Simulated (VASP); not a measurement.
# Cu3Pd (Pm-3m) in VASP: single point with PBEsol

Aim: the single point of Cu3Pd with PBEsol.

All numbers are computed with VASP 6.6.1; they aren't measurements. Logs are shortened: lines on timing, memory, paths and dates and some standing lists are left out, and cuts for length are marked.

### Step 1. The cell of the first run

Symmetry: Pm-3m, No. 221, cubic system. Conventional cell: a = 3.653 Å, b = 3.653 Å, c = 3.653 Å, α = 90.00°, β = 90.00°, γ = 90.00°. Cu (site symmetry 4/mmm) has 8 Cu at 2.58 Å and 4 Pd at 2.58 Å within 3.4 Å. Pd (site symmetry m-3m) has 12 Cu at 2.58 Å within 3.4 Å.

### Step 2. Single point, PBEsol

Input file INCAR:

```
ALGO = Normal
EDIFF = 1E-6
ENCUT = 600
GGA = PS
GGA_COMPAT = False
ISIF = 2
ISMEAR = 0
LASPH = True
LCHARG = False
LREAL = False
LWAVE = False
NBANDS = 30
NELM = 120
PREC = Accurate
SIGMA = 0.1
```

Input file KPOINTS:

```
k-points
0
Gamma
  6 6 6
```

Input file POSCAR:

```
Cu3Pd
1.0
    3.6525995458      0.0000000000      0.0000000000
    0.0000000000      3.6525995458      0.0000000000
    0.0000000000      0.0000000000      3.6525995458
Cu Pd
3 1
Direct
    0.0000000000      0.5000000000      0.5000000000
    0.5000000000      0.0000000000      0.5000000000
    0.5000000000      0.5000000000      0.0000000000
    0.0000000000      0.0000000000      0.0000000000
```

Potentials or basis: VASP PAW PBE potentials, release 64 (Cu, Pd).

Launch:

```bash
> cat potpaw_PBE.64/Cu/POTCAR potpaw_PBE.64/Pd/POTCAR > POTCAR
> mpirun -np 1 vasp_std > vasp.out
```

OUTCAR:

```text
EDIFF = 1E-6
   ENCUT = 600
   GGA = PS
   ISIF = 2
   ISMEAR = 0
   LASPH = True
   LREAL = False
   NELM = 120
   PREC = Accurate

 ion  position               nearest neighbor table
   1  0.000  0.500  0.500-   2 2.58   3 2.58   4 2.58   3 2.58   4 2.58   2 2.58   4 2.58   4 2.58
                             2 2.58   3 2.58   3 2.58   2 2.58
   2  0.500  0.000  0.500-   1 2.58   3 2.58   4 2.58   3 2.58   4 2.58   1 2.58   3 2.58   3 2.58
                             1 2.58   4 2.58   4 2.58   1 2.58
   3  0.500  0.500  0.000-   1 2.58   2 2.58   4 2.58   1 2.58   2 2.58   2 2.58   4 2.58   2 2.58
                             1 2.58   4 2.58   1 2.58   4 2.58
   4  0.000  0.000  0.000-   1 2.58   2 2.58   3 2.58   1 2.58   2 2.58   1 2.58   3 2.58   1 2.58
                             2 2.58   3 2.58   2 2.58   3 2.58

  LATTYP: Found a simple cubic cell.
 ALAT       =     3.6525995458

  Lattice vectors:

 A1 = (   3.6525995458,   0.0000000000,   0.0000000000)
 A2 = (   0.0000000000,   3.6525995458,   0.0000000000)
 A3 = (   0.0000000000,   0.0000000000,   3.6525995458)

Analysis of symmetry for initial positions (statically):
=====================================================================
 Subroutine PRICEL returns:
 Original cell was already a primitive cell.

 Routine SETGRP: Setting up the symmetry group for a
 simple cubic supercell.

 Subroutine GETGRP returns: Found 48 space group operations
 (whereof 48 operations were pure point group operations)
 out of a pool of 48 trial point group operations.

The static configuration has the point symmetry O_h .

Analysis of symmetry for dynamics (positions and initial velocities):
=====================================================================
 Subroutine PRICEL returns:
 Original cell was already a primitive cell.

 Routine SETGRP: Setting up the symmetry group for a
 simple cubic supercell.

 Subroutine GETGRP returns: Found 48 space group operations
 (whereof 48 operations were pure point group operations)
 out of a pool of 48 trial point group operations.

The dynamic configuration has the point symmetry O_h .

 Subroutine INISYM returns: Found 48 space group operations
 (whereof 48 operations are pure point group operations),
 and found     1 'primitive' translations

[... 81 lines left out ...]
   NGX,Y,Z   is equivalent  to a cutoff of  13.65, 13.65, 13.65 a.u.
   NGXF,Y,Z  is equivalent  to a cutoff of  27.31, 27.31, 27.31 a.u.
 SYSTEM =  unknown system
   PREC   = accura    normal or accurate (medium, high low for compatibility)
   ISTART =      0    job   : 0-new  1-cont  2-samecut
   ICHARG =      2    charge: 1-file 2-atom 10-const
   ISPIN  =      1    spin polarized calculation?
   LNONCOLLINEAR =      F non collinear calculations
   LSORBIT =      F    spin-orbit coupling
   LASPH  =      T    aspherical Exc in radial PAW
   ENCUT  =  600.0 eV  44.10 Ry    6.64 a.u.   7.30  7.30  7.30*2*pi/ulx,y,z
   NELM   =    120;   NELMIN=  2; NELMDL= -5     # of ELM steps
   EDIFF  = 0.1E-05   stopping-criterion for ELM
   LREAL  =      F    real-space projection
[... 7 lines left out ...]
   TEBEG  =    0.0;   TEEND  =   0.0 temperature during run
   PSTRESS=    0.0 pullay stress
   NELECT =      43.0000    total number of electrons
   NUPDOWN=      -1.0000    fix difference up-down
   EMIN   =  10.00;   EMAX   =-10.00  energy-range for DOS
   EFERMI =   0.00;   METHOD = LEGACY
   ISMEAR =     0;   SIGMA  =   0.10  broadening in eV -4-tet -1-fermi 0-gaus
   EFERMI_NEDOS =   21; number of points for ismear=-14 and -15
   IALGO  =     38    algorithm
   IMIX   =      4    mixing-type and parameters
     AMIX     =   0.40;   BMIX     =  1.00
     AMIX_MAG =   1.60;   BMIX_MAG =  1.00
  volume/ion in A,a.u.               =      12.18        82.21
  Fermi-wavevector in a.u.,A,eV,Ry     =   1.570226  2.967298 33.546671  2.465611
  Thomas-Fermi vector in A             =   2.671991
   LORBIT       =      0    0 simple, 1 ext, 2 COOP (PROOUT), +10 PAW based schemes
   GGA     = PS    functional components
   LHFCALC =     F    Hartree Fock is set to
   AEXX    =    0.0000 exact exchange contribution
   IVDW    =     0    specifies the selected vdW correction
   LEPSILON=     F    determine dielectric tensor
   LRPA    =     F    only Hartree local field effects (RPA)
 non-spin polarized calculation
 Gauss-broadening in eV      SIGMA  =   0.10
  energy-cutoff  :      600.00
  volume of cell :       48.73
 maximum number of plane-waves:      1647
 NGX is ok and might be reduce to    30
   NGX = 15   NGY = 15   NGZ = 15

 number of electron      42.9999987 magnetization

 Free energy of the ion-electron system (eV)
  ---------------------------------------------------
  ext. energy  EPLUGINS =         0.00000000
  ---------------------------------------------------
  free energy    TOTEN  =       -19.29602462 eV

  energy without entropy =      -19.28768400  energy(sigma->0) =      -19.29185431

 E-fermi :   8.2899     XC(G=0): -13.2083

 val. band max:        8.2442566838   @ k =   0.5000   0.5000   0.3333
 cond. band min:       8.3337345239   @ k =   0.5000   0.5000   0.1667
 fundamental gap:      0.0894778401
 Fermi energy:         8.2899281745

 k-point     1 :       0.0000    0.0000    0.0000
  band No.  band energies     occupation
      1      -0.5533      2.00000
      2       2.9740      2.00000
      3       2.9740      2.00000
      4       3.7392      2.00000
      5       3.7392      2.00000
      6       3.7392      2.00000
[... 649 lines left out ...]
     29      28.0703      0.00000
     30      28.0704      0.00000

------------------------ aborting loop because EDIFF is reached ----------------------------------------

  FORCE on cell =-STRESS in cart. coord.  units (eV):
  Direction    XX          YY          ZZ          XY          YZ          ZX
  --------------------------------------------------------------------------------------
  -------------------------------------------------------------------------------------
  Total        0.1255231      0.1255231      0.1255231      0.0000000      0.0000000      0.0000000
  in kB        4.1269397      4.1269397      4.1269397      0.0000000      0.0000000      0.0000000
  external PRESSURE =       4.1269397 kB  Pullay stress =       0.0000000 kB

 VOLUME and BASIS-vectors are now :
 -----------------------------------------------------------------------------
  energy-cutoff  :      600.00
  volume of cell :       48.73
      direct lattice vectors                 reciprocal lattice vectors
     3.652599546  0.000000000  0.000000000     0.273777617  0.000000000  0.000000000
     0.000000000  3.652599546  0.000000000     0.000000000  0.273777617  0.000000000
     0.000000000  0.000000000  3.652599546     0.000000000  0.000000000  0.273777617

 POSITION                                       TOTAL-FORCE (eV/Angst)
 -----------------------------------------------------------------------------------
      0.00000      1.82630      1.82630         0.000000      0.000000      0.000000
      1.82630      0.00000      1.82630         0.000000      0.000000      0.000000
      1.82630      1.82630      0.00000         0.000000      0.000000      0.000000
      0.00000      0.00000      0.00000         0.000000      0.000000      0.000000
 -----------------------------------------------------------------------------------
    total drift:                                0.000000      0.000000     -0.000000

  FREE ENERGIE OF THE ION-ELECTRON SYSTEM (eV)
  ---------------------------------------------------
  free  energy   TOTEN  =       -19.2960246216 eV

  energy  without entropy=      -19.2876840006  energy(sigma->0) =      -19.29185431
```

It used 38 s of CPU time on 1 thread of Intel Xeon 8481C, with other jobs on the host.

Results:

* Free energy: -19.2960 eV
* Pressure: 0.4 GPa
* Band gap on the k mesh: zero (an odd number of electrons rules out a gap without spin polarisation)

Levels at points of the mesh, in eV from the Fermi level:
```csv
k point,band 17,band 18,band 19,band 20,band 21,band 22,band 23,band 24,band 25,band 26
"(0.00, 0.00, 0.00)",-0.83,-0.83,-0.38,-0.38,-0.38,2.07,2.07,2.07,8.47,8.61
"(0.50, 0.00, 0.00)",-1.88,-1.63,-1.52,-1.20,-1.19,-0.41,7.11,7.11,7.32,7.32
"(0.50, 0.50, 0.00)",-1.92,-1.89,-1.62,-1.62,0.06,0.06,1.17,1.30,9.47,10.85
"(0.50, 0.50, 0.50)",-0.89,-0.89,-0.89,-0.74,-0.74,-0.21,-0.21,-0.21,5.10,5.10
```

Caveat: the PAW data sets were made with another functional, which shifts forces and pressure a little.

The gap in the log of VASP goes by the Fermi energy; the results here count the filled bands.